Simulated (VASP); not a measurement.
**TiTe2: formation energy of a vacancy on the Ti site**

How easily does a vacancy on the Ti site form in TiTe2? The host is relaxed first, then a supercell is run with and without the defect. The start is a cell from a database of measured crystal structures.

Program: VASP 6.6.1. Level of theory: PBE, no spin polarisation; plane waves and PAW (Te, Ti), in the first sound run; inputs show where later runs differ. Results are calculated unless marked as measured.

Most raw output is cut from this account.

## (1) The host crystal

Symmetry: P-3m1, No. 164, trigonal system. Conventional cell: a = 3.777 Å, b = 3.777 Å, c = 6.498 Å, α = 90.00°, β = 90.00°, γ = 120.00°. Nearest to Te lie 3 Ti at 2.77 Å. Nearest to Ti lie 6 Te at 2.77 Å. Farther neighbours and most contacts between anions are not listed.

Structure file:

```xyz
3
Lattice="3.7770 0.0000 0.0000 -1.8885 3.2710 0.0000 0.0000 0.0000 6.4980" Properties=species:S:1:pos:R:3 pbc="T T T"
Te    0.0000    2.1807    4.7903
Te    1.8885    1.0903    1.7077
Ti    0.0000    0.0000    0.0000
```

## (2) The host at zero pressure

First cell and atoms are relaxed at a raised cutoff, so that later runs start from this functional's own cell.

Contents of INCAR:

```
SYSTEM = TiTe2
PREC = Accurate
ENCUT = 350
EDIFF = 1E-06
NELM = 120
ISMEAR = 0
SIGMA = 0.05
LREAL = .FALSE.
ALGO = Normal
GGA = PE
NBANDS = 14
LASPH = .TRUE.
LORBIT = 11
LWAVE = .FALSE.
LCHARG = .FALSE.
KPAR = 4
IBRION = 2
NSW = 40
ISIF = 3
EDIFFG = -0.02
POTIM = 0.4
```

Contents of POSCAR:

```
TiTe2
1.0
    3.7770000000      0.0000000000      0.0000000000
   -1.8885000000      3.2709779501      0.0000000000
    0.0000000000      0.0000000000      6.4980000000
Te Ti
2 1
Direct
    0.3333333333      0.6666666667      0.7372000000
    0.6666666667      0.3333333333      0.2628000000
    0.0000000000      0.0000000000      0.0000000000
```

Contents of KPOINTS:

```
Automatic mesh
0
Gamma
6 6 3
0 0 0
```

The projector-augmented-wave data sets are Te and Ti (PBE family, release 64).

Started as:

```
$ mpirun -np 4 vasp_std
```

It took 29 s on 4 MPI ranks of Intel Xeon Platinum 8488C (Sapphire Rapids), shared host; peak memory 0.64 GiB; 1.8 min of CPU time.

This run has no spin polarisation, although Ti can carry a moment. The k-mesh is coarse for a metal. The data set Ti keeps the semicore shell frozen, which is cheaper and a little less accurate. The run keeps the 12 symmetry operations of its start, so it cannot find a distortion of lower symmetry.

Step by step:

```csv
step,energy less that of the first step (eV),largest force (eV/Å),pressure (GPa),volume (Å³)
1,0.0000,0.1029,0.25,80.28
2,-0.0012,0.1024,0.08,80.67
3,-0.0023,0.1022,-0.31,81.56
4,-0.0031,0.0673,-0.20,81.58
5,-0.0037,0.0083,0.01,81.61
6,-0.0038,0.0140,0.09,81.62
7,-0.0042,0.0108,0.08,81.73
8,-0.0049,0.0012,0.03,82.05
```

```csv
"conventional cell, symmetrised",before,after,change
a (Å),3.777,3.790,+0.4 %
b (Å),3.777,3.790,+0.4 %
c (Å),6.498,6.595,+1.5 %
volume (Å³/atom),26.76,27.35,+2.2 %
```

The atoms that moved most (Å, as changes of fractional coordinates times the final cell):

```csv
atom,dx,dy,dz,length
Te1,0.000,0.000,0.036,0.036
Te2,0.000,0.000,-0.036,0.036
```

The relaxed structure:

```
Te Ti
1.0
     3.79022    0.00000    0.00000
    -1.89511    3.28243    0.00000
     0.00000    0.00000    6.59505
Te Ti
2 1
Direct
  0.33333 0.66667 0.74271
  0.66667 0.33333 0.25729
  0.00000 0.00000 0.00000
```

Numbers from this step:

| Item | Value |
| --- | --- |
| electronic cycles | 56 |
| electrons | 16 |
| free energy (TOTEN) | -16.11 eV |
| energy at zero smearing | -16.11 eV |
| Fermi energy | 5.425 eV |
| metallic | yes |

The run ended after 8 ionic steps, 0.005 eV below its first step, once forces and stress met EDIFFG = -0.02.

## (3) The supercell without the defect

System of this step: TiTe2. It takes space group P-3m1 (No. 164, trigonal). Conventional cell: a = 3.790 Å, b = 3.790 Å, c = 6.595 Å, α = 90.00°, β = 90.00°, γ = 120.00°. Te has 3 Ti at 2.77 Å nearest. Nearest to Ti lie 6 Te at 2.77 Å. Farther neighbours and most contacts between anions are not listed.

The same cell, mesh and cutoff without the defect give the energy to subtract and, in a gapped host, the band edges to count from, so that most errors cancel.

Contents of INCAR:

```
SYSTEM = TiTe2
PREC = Normal
ENCUT = 300
EDIFF = 1E-05
NELM = 120
ISMEAR = 1
SIGMA = 0.2
LREAL = Auto
ALGO = Fast
GGA = PE
NBANDS = 124
LASPH = .TRUE.
LORBIT = 11
LWAVE = .FALSE.
LCHARG = .FALSE.
KPAR = 4
```

Contents of POSCAR:

```
TiTe2
1.0
   -5.6853311748      3.2824274842      6.5950495865
    5.6853311748     -3.2824274842      6.5950495865
    5.6853311748      9.8472824526    -19.7851487595
Te Ti
24 12
Direct
    0.7046888931      0.5380222264      0.1666666667
    0.2046888931      0.0380222264      0.1666666667
    0.2046888931      0.5380222264      0.3333333333
    0.7046888931      0.0380222264      0.3333333333
    0.7046888931      0.5380222264      0.5000000000
    0.2046888931      0.0380222264      0.5000000000
    0.2046888931      0.5380222264      0.6666666667
    0.7046888931      0.0380222264      0.6666666667
    0.7046888931      0.5380222264      0.8333333333
    0.2046888931      0.0380222264      0.8333333333
    0.2046888931      0.5380222264      0.0000000000
    0.7046888931      0.0380222264      0.0000000000
    0.2953111069      0.4619777736      0.1666666667
    0.7953111069      0.9619777736      0.1666666667
    0.7953111069      0.4619777736      0.3333333333
    0.2953111069      0.9619777736      0.3333333333
    0.2953111069      0.4619777736      0.5000000000
    0.7953111069      0.9619777736      0.5000000000
    0.7953111069      0.4619777736      0.6666666667
    0.2953111069      0.9619777736      0.6666666667
    0.2953111069      0.4619777736      0.8333333333
    0.7953111069      0.9619777736      0.8333333333
    0.7953111069      0.4619777736      0.0000000000
    0.2953111069      0.9619777736      0.0000000000
    0.0000000000      0.0000000000      0.0000000000
    0.5000000000      0.5000000000      0.0000000000
    0.5000000000      0.0000000000      0.1666666667
    0.0000000000      0.5000000000      0.1666666667
    0.0000000000      0.0000000000      0.3333333333
    0.5000000000      0.5000000000      0.3333333333
    0.5000000000      0.0000000000      0.5000000000
    0.0000000000      0.5000000000      0.5000000000
    0.0000000000      0.0000000000      0.6666666667
    0.5000000000      0.5000000000      0.6666666667
    0.5000000000      0.0000000000      0.8333333333
    0.0000000000      0.5000000000      0.8333333333
```

Contents of KPOINTS:

```
Automatic mesh
0
Gamma
4 4 4
0 0 0
```

Started as:

```
$ mpirun -np 4 vasp_std
```

Wall time 13 min (4 MPI ranks); peak memory 3.7 GiB.

Numbers from this step:

* electronic cycles: 21
* electrons: 192
* free energy (TOTEN): -193.2489 eV
* energy at zero smearing: -193.2478 eV
* Fermi energy: 5.433 eV

Force (size) by element, in eV/Å:

```csv
element,atoms,mean,spread (r.m.s.),least,largest
Te,24,0.0801,0.0000,0.0801,0.0801
Ti,12,0.0000,0.0000,0.0000,0.0000
```

The atoms with the largest values:

```csv
atom,"x, y, z (Å)",force (eV/Å)
Te1,"0.00, 2.19, 4.90","-0.0015, 0.0009, -0.0800"
Te2,"0.00, 2.19, -1.70","-0.0015, 0.0009, -0.0800"
Te3,"3.79, 2.19, -1.70","-0.0015, 0.0009, -0.0800"
Te4,"-1.90, 5.47, -1.70","-0.0015, 0.0009, -0.0800"
Te5,"1.90, 5.47, -1.70","-0.0015, 0.0009, -0.0800"
Te6,"1.90, 5.47, -8.29","-0.0015, 0.0009, -0.0800"
Te7,"5.69, 5.47, -8.29","-0.0015, 0.0009, -0.0800"
Te8,"0.00, 8.75, -8.29","-0.0015, 0.0009, -0.0800"
```

The host is treated as a metal, as its relaxation found a gap under 0.3 eV or none, and only the neutral defect is run.

## (4) Reference Ti

This step: PBE; plane waves and PAW (Ti) (VASP 6.6.1).

System of this step: Ti. Symmetry: P6_3/mmc, No. 194, hexagonal system. The conventional cell has a = 2.950 Å, b = 2.950 Å, c = 4.685 Å, α = 90.00°, β = 90.00°, γ = 120.00°. Ti has 12 Ti at 2.90 to 2.95 Å nearest.

The reference for Ti is its crystal, relaxed at the cutoff of the large cell.

Contents of INCAR:

```
SYSTEM = Ti
PREC = Normal
ENCUT = 300
EDIFF = 1E-05
NELM = 120
ISMEAR = 1
SIGMA = 0.1
LREAL = Auto
ALGO = Fast
GGA = PE
NBANDS = 10
LASPH = .TRUE.
LORBIT = 11
LWAVE = .FALSE.
LCHARG = .FALSE.
KPAR = 4
IBRION = 2
NSW = 25
ISIF = 3
EDIFFG = -0.02
POTIM = 0.4
```

Contents of POSCAR:

```
Ti
1.0
    2.9500000000      0.0000000000      0.0000000000
   -1.4750000000      2.5547749412      0.0000000000
    0.0000000000      0.0000000000      4.6846000000
Ti
2
Direct
    0.0000000000      0.0000000000      0.0000000000
    0.3333333333      0.6666666667      0.5000000000
```

Contents of KPOINTS:

```
Automatic mesh
0
Gamma
10 10 6
0 0 0
```

Potentials, in the order of the species: Ti (PBE family, release 64).

Started as:

```
$ mpirun -np 4 vasp_std
```

Run time: 11 s. Hardware: 4 MPI ranks; peak memory 0.45 GiB; 43 s of CPU time.

The run keeps the 24 symmetry operations of its start, so it cannot find a distortion of lower symmetry.

Step by step:

```csv
step,energy less that of the first step (eV),largest force (eV/Å),pressure (GPa),volume (Å³)
1,0.0000,0.0000,-3.34,35.31
2,-0.0097,0.0000,1.60,33.82
3,-0.0116,0.0000,0.00,34.24
4,-0.0116,0.0000,0.13,34.22
5,-0.0117,0.0000,0.12,34.21
6,-0.0119,0.0000,0.13,34.20
```

```csv
"conventional cell, symmetrised",before,after,change
a (Å),2.950,2.929,-0.7 %
b (Å),2.950,2.929,-0.7 %
c (Å),4.685,4.604,-1.7 %
volume (Å³/atom),17.65,17.10,-3.1 %
```

The relaxed structure:

```xyz
2
Lattice="2.9288 0.0000 0.0000 -1.4644 2.5364 0.0000 0.0000 0.0000 4.6040" Properties=species:S:1:pos:R:3 pbc="T T T"
Ti    0.0000    0.0000    0.0000
Ti    0.0000    1.6910    2.3020
```

Numbers from this step:

| Quantity | Value |
| --- | --- |
| electronic cycles | 34 |
| electrons | 8 |
| free energy (TOTEN) | -15.52 eV |
| energy at zero smearing | -15.52 eV |
| Fermi energy | 3.138 eV |

The run ended after 6 ionic steps, 0.012 eV below its first step, once forces and stress met EDIFFG = -0.02.

Energy at zero smearing: -15.52230 eV.

## (5) Reference Te

This step: PBE; plane waves and PAW (Te) (VASP 6.6.1).

System of this step: Te. The structure is trigonal, space group P3_121 (No. 152). The conventional cell has a = 4.601 Å, b = 4.601 Å, c = 5.900 Å, α = 90.00°, β = 90.00°, γ = 120.00°. Nearest to Te lie 2 Te at 2.84 Å.

Te is not exchanged here; its energy serves the host's formation enthalpy.

Contents of INCAR:

```
SYSTEM = Te
PREC = Normal
ENCUT = 300
EDIFF = 1E-05
NELM = 120
ISMEAR = 0
SIGMA = 0.1
LREAL = Auto
ALGO = Fast
GGA = PE
NBANDS = 15
LORBIT = 11
LWAVE = .FALSE.
LCHARG = .FALSE.
KPAR = 4
LASPH = .TRUE.
IBRION = 2
NSW = 25
ISIF = 3
EDIFFG = -0.02
POTIM = 0.4
```

Contents of POSCAR:

```
Te
1.0
    4.6013525159      0.0000000000      0.0000000000
   -2.3006762580      3.9848881706      0.0000000000
    0.0000000000      0.0000000000      5.9000620010
Te
3
Direct
    0.2566971700      0.0000000000      0.3333333300
    0.0000000000      0.2566971700      0.6666666700
    0.7433028300      0.7433028300      0.0000000000
```

Contents of KPOINTS:

```
Automatic mesh
0
Gamma
7 7 5
0 0 0
```

Potentials, in the order of the species: Te (PBE family, release 64).

Started as:

```
$ mpirun -np 4 vasp_std
```

The job ended after 31 s (4 MPI ranks; peak memory 0.65 GiB).

The gap is read on the k-mesh alone, so it is an upper bound where the band edges lie off the mesh. The run keeps the 6 symmetry operations of its start, so it cannot find a distortion of lower symmetry.

Relaxation path:

```csv
step,energy less that of the first step (eV),largest force (eV/Å),pressure (GPa),volume (Å³)
1,0.0000,0.2350,0.56,108.18
2,-0.0050,0.0638,-0.39,109.76
3,-0.0052,0.0892,-0.26,109.50
4,-0.0071,0.0780,-0.27,109.04
5,-0.0116,0.0587,-0.06,107.68
6,-0.0143,0.0264,0.29,104.98
7,-0.0151,0.0274,-0.06,105.13
8,-0.0151,0.0126,-0.01,105.10
9,-0.0151,0.0175,-0.02,105.11
10,-0.0153,0.0140,0.00,105.06
11,-0.0156,0.0051,0.03,104.93
```

```csv
"conventional cell, symmetrised",before,after,change
a (Å),4.601,4.516,-1.9 %
b (Å),4.601,4.516,-1.9 %
c (Å),5.900,5.942,+0.7 %
volume (Å³/atom),36.06,34.98,-3.0 %
```

The atoms that moved most (Å, as changes of fractional coordinates times the final cell):

```csv
atom,dx,dy,dz,length
Te1,0.060,0.000,0.000,0.060
Te2,-0.030,0.052,0.000,0.060
Te3,-0.030,-0.052,0.000,0.060
```

The relaxed structure:

```xyz
3
Lattice="4.5157 0.0000 0.0000 -2.2578 3.9107 0.0000 0.0000 0.0000 5.9418" Properties=species:S:1:pos:R:3 pbc="T T T"
Te    1.2191    0.0000    1.9806
Te   -0.6096    1.0558    3.9612
Te    1.6483    2.8549    0.0000
```

Numbers from this step:

```yaml
electronic_cycles: 56
electrons: 18
free_energy_toten: -9.430 eV
fermi_energy: 5.732 eV
metallic: no
gap_on_the_k_mesh: 0.5766 eV
least_direct_gap_on_the_k_mesh: 0.7963 eV
```

The run ended after 11 ionic steps, 0.016 eV below its first step, once forces and stress met EDIFFG = -0.02.

Energy at zero smearing: -9.43035 eV.

## (6) Relaxing the defect

This step: PBE, no spin polarisation; plane waves and PAW (Te, Ti) (VASP 6.6.1).

System of this step: Ti11Te24. The cell holds 35 atoms: 24 Te and 11 Ti. Cell: a = 9.305 Å, b = 9.305 Å, c = 22.820 Å, α = 127.9°, β = 127.9°, γ = 89.7°. It derives from TiTe2. Nearest the centre at fractional (0.000, 0.000, 0.000): Te13 at 2.77 Å, Te9 at 2.77 Å, Te12 at 2.77 Å, Te24 at 2.77 Å, Te22 at 2.77 Å, Te2 at 2.77 Å, Ti29 at 3.79 Å, Ti33 at 3.79 Å.

The host is treated as a metal, since its gap is under 0.3 eV or closed. The run keeps 4 symmetry operations, which cuts the number of k-points but bars distortions that break them. The atoms relax at the host's fixed cell.

Contents of INCAR:

```
SYSTEM = Ti11Te24
PREC = Normal
ENCUT = 300
EDIFF = 1E-05
NELM = 120
ISMEAR = 1
SIGMA = 0.2
LREAL = Auto
ALGO = Fast
GGA = PE
NBANDS = 120
LASPH = .TRUE.
LORBIT = 11
LWAVE = .FALSE.
LCHARG = .TRUE.
KPAR = 4
IBRION = 2
NSW = 50
ISIF = 2
EDIFFG = -0.03
POTIM = 0.4
MAXMIX = 40
ISYM = 2
```

Contents of POSCAR:

```
Ti11Te24
1.0
   -5.6853311748      3.2824274842      6.5950495865
    5.6853311748     -3.2824274842      6.5950495865
    5.6853311748      9.8472824526    -19.7851487595
Te Ti
24 11
Direct
    0.7046888900      0.5380222300      0.1666666700
    0.2046888900      0.0380222300      0.1666666700
    0.2046888900      0.5380222300      0.3333333300
    0.7046888900      0.0380222300      0.3333333300
    0.7046888900      0.5380222300      0.5000000000
    0.2046888900      0.0380222300      0.5000000000
    0.2046888900      0.5380222300      0.6666666700
    0.7046888900      0.0380222300      0.6666666700
    0.7046888900      0.5380222300      0.8333333300
    0.2046888900      0.0380222300      0.8333333300
    0.2046888900      0.5380222300      0.0000000000
    0.7046888900      0.0380222300      0.0000000000
    0.2953111100      0.4619777700      0.1666666700
    0.7953111100      0.9619777700      0.1666666700
    0.7953111100      0.4619777700      0.3333333300
    0.2953111100      0.9619777700      0.3333333300
    0.2953111100      0.4619777700      0.5000000000
    0.7953111100      0.9619777700      0.5000000000
    0.7953111100      0.4619777700      0.6666666700
    0.2953111100      0.9619777700      0.6666666700
    0.2953111100      0.4619777700      0.8333333300
    0.7953111100      0.9619777700      0.8333333300
    0.7953111100      0.4619777700      0.0000000000
    0.2953111100      0.9619777700      0.0000000000
    0.5000000000      0.5000000000      0.0000000000
    0.5000000000      0.0000000000      0.1666666700
    0.0000000000      0.5000000000      0.1666666700
    0.0000000000      0.0000000000      0.3333333300
    0.5000000000      0.5000000000      0.3333333300
    0.5000000000      0.0000000000      0.5000000000
    0.0000000000      0.5000000000      0.5000000000
    0.0000000000      0.0000000000      0.6666666700
    0.5000000000      0.5000000000      0.6666666700
    0.5000000000      0.0000000000      0.8333333300
    0.0000000000      0.5000000000      0.8333333300
```

Contents of KPOINTS:

```
Automatic mesh
0
Gamma
4 4 4
0 0 0
```

Potentials, in the order of the species: Te and Ti (PBE family, release 64).

Started as:

```
$ mpirun -np 4 vasp_std
```

Run time: 51 min. Hardware: 4 MPI ranks; peak memory 4 GiB.

Relaxation path:

```csv
step,energy less that of the first step (eV),largest force (eV/Å)
1,0.0000,0.4960
2,-0.0856,0.3474
3,-0.1421,0.0893
4,-0.1421,0.0853
5,-0.1458,0.0647
6,-0.1517,0.0798
7,-0.1519,0.0875
8,-0.1556,0.0495
9,-0.1579,0.0423
10,-0.1593,0.0706
11,-0.1626,0.0628
```

The atoms that moved most (Å):

```csv
atom,dx,dy,dz,length
Te2,-0.010,0.001,0.100,0.100
Te9,-0.006,0.008,0.100,0.100
Te13,0.006,-0.008,-0.100,0.100
Te22,0.010,-0.001,-0.100,0.100
Te24,-0.062,0.036,-0.025,0.076
Te12,0.062,-0.036,0.025,0.076
Te11,-0.012,0.007,-0.026,0.029
Te23,0.012,-0.007,0.026,0.029
```

The relaxed structure:

```cif
data_structure
_symmetry_space_group_name_H-M 'P 1'
_symmetry_Int_Tables_number 1
_cell_length_a 9.3055
_cell_length_b 9.3055
_cell_length_c 22.8198
_cell_angle_alpha 127.914
_cell_angle_beta 127.914
_cell_angle_gamma 89.737
_cell_volume 984.60
loop_
_atom_site_label
_atom_site_type_symbol
_atom_site_fract_x
_atom_site_fract_y
_atom_site_fract_z
_atom_site_occupancy
Te1 Te 0.70095 0.53709 0.16597 1
Te2 Te 0.21238 0.04436 0.16629 1
Te3 Te 0.20475 0.53843 0.33418 1
Te4 Te 0.70477 0.03606 0.33363 1
Te5 Te 0.70614 0.53734 0.50064 1
Te6 Te 0.20423 0.03543 0.49936 1
Te7 Te 0.20220 0.53588 0.66582 1
Te8 Te 0.70388 0.03517 0.66637 1
Te9 Te 0.71349 0.54548 0.83371 1
Te10 Te 0.20305 0.03919 0.83403 1
Te11 Te 0.20380 0.53503 0.00000 1
Te12 Te 0.70114 0.04534 0.00000 1
Te13 Te 0.28651 0.45452 0.16629 1
Te14 Te 0.79695 0.96082 0.16597 1
Te15 Te 0.79780 0.46412 0.33418 1
Te16 Te 0.29612 0.96483 0.33363 1
Te17 Te 0.29386 0.46266 0.49936 1
Te18 Te 0.79577 0.96457 0.50064 1
Te19 Te 0.79525 0.46157 0.66582 1
Te20 Te 0.29523 0.96394 0.66637 1
Te21 Te 0.29905 0.46291 0.83403 1
Te22 Te 0.78762 0.95564 0.83371 1
Te23 Te 0.79620 0.46497 0.00000 1
Te24 Te 0.29886 0.95466 0.00000 1
Ti25 Ti 0.50000 0.50000 0.00000 1
Ti26 Ti 0.49836 0.99926 0.16609 1
Ti27 Ti 0.99993 0.49902 0.16609 1
Ti28 Ti 0.99892 0.99892 0.33261 1
Ti29 Ti 0.49739 0.49739 0.33159 1
Ti30 Ti 0.50000 0.00000 0.50000 1
Ti31 Ti 0.00000 0.50000 0.50000 1
Ti32 Ti 0.00108 0.00108 0.66739 1
Ti33 Ti 0.50261 0.50261 0.66841 1
Ti34 Ti 0.50164 0.00074 0.83391 1
Ti35 Ti 0.00007 0.50098 0.83391 1
```

The stop cut the electronic loop of the last step short, so that step is set aside; the step before it may be unsound too where the loop had begun to diverge.

The run met its time limit with a largest force of 0.06 eV/Å at its last finished step, short of the threshold. The session accepts it under a looser, picked bar, without proof that a minimum is near.

## (7) Formation energies

This step: point defect, PBE; plane waves and PAW (VASP 6.6.1).

Derived from the runs above.

This step gave:

| Property | Result |
| --- | --- |
| formation energy of the neutral defect | 3.225 eV |
| host formation enthalpy | -0.6853 eV/atom |

Formation energy:

```csv
formation energy (eV),largest move (Å)
3.225,0.1004
```

E_f is E(defect cell) less E(perfect cell), corrected for the atoms exchanged with their references.

References, in eV an atom: Ti -7.761 (crystal P6_3/mmc) and Te -3.143 (crystal P3_121). They were run at the supercell's cutoff and functional, without U, and count both elements from their own phases.

## (8) Outcome

| Quantity | Value |
| --- | --- |
| formation energy at charge 0 | 3.225 eV |
| host formation enthalpy | -0.685 eV/atom |

In words: A vacancy on the Ti site costs 3.23 eV, with every exchanged atom at the energy of its element. With metallic smearing the value can move by tenths of an eV with the k mesh. The supercell of 36 atoms is small, so interactions between images remain. A relaxation stopped short of its threshold, at a residual force of 0.06 eV/Å, so the energy of that state, where it is used, is an upper bound.

[Lines on the potential files, build, host, timing and source positions are cut from VASP's logs without a mark.]

[Logs are printed without paths, hosts, clocks, repeated set-up lines and the standing remarks that a program may print on its own settings, such as how far it seeks lower states.]

[Hosts, paths, dates, database ids (printed as entryN), source tags and the programs' standing remarks are cut or masked in the printed files.]

[Runs that stopped without an error message from VASP are left out.]

[In band tables of VASP the shares of atoms and orbitals are scaled to a sum of 1 inside the atoms' spheres.]
